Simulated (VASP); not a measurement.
A run of VASP 6.6.1 is set up as follows.

Contents of INCAR:

```
  PREC = Accurate
  ENCUT = 520
  EDIFF = 1E-7
  ISMEAR = -1
  SIGMA = 0.05
  LREAL = False
  LASPH = True
  NELM = 60
  ALGO = Normal
  ISIF = 2
  LWAVE = False
  LCHARG = False
  GGA = PE
  NBANDS = 44
```

Contents of KPOINTS:

```
Automatic mesh
0
Gamma
  6 6 6
```

File POSCAR:

```
CaZn5
1.0
    5.3070165992      0.0000000000      0.0000000000
   -2.6535082996      4.5960111932      0.0000000000
    0.0000000000      0.0000000000      4.1944531300
Zn Ca
5 1
Direct
    0.6594320000      0.3378130000      0.0072680000
    0.3245880000      0.6649030000     -0.0032370000
   -0.0023080000      0.5064460000      0.4985600000
    0.5070070000      0.4956320000      0.4969430000
    0.4973150000     -0.0010010000      0.5165160000
   -0.0070910000     -0.0085870000     -0.0054670000
```

Potentials or basis: VASP PAW PBE potentials, release 64 (Zn, Ca_sv).

Command:

```bash
$ cat potpaw_PBE.64/Zn/POTCAR potpaw_PBE.64/Ca_sv/POTCAR > POTCAR
$ mpirun -np 1 vasp_std > vasp.out
```

Task: Estimate the pressure.

Result: 3.4 GPa.

Task: Predict the largest force.

Result: 0.593 eV/Å.

Stress tensor (GPa, compression positive):
```
 3.18  0.01 -0.06
 0.01  3.30  0.02
-0.06  0.02  3.62
```

Timing: the PBE single point behind this (6 atoms in its input) took 9.4 min of wall time on one MPI rank of AMD EPYC 7R43 (Zen 3). The host was shared, so the time is rough.
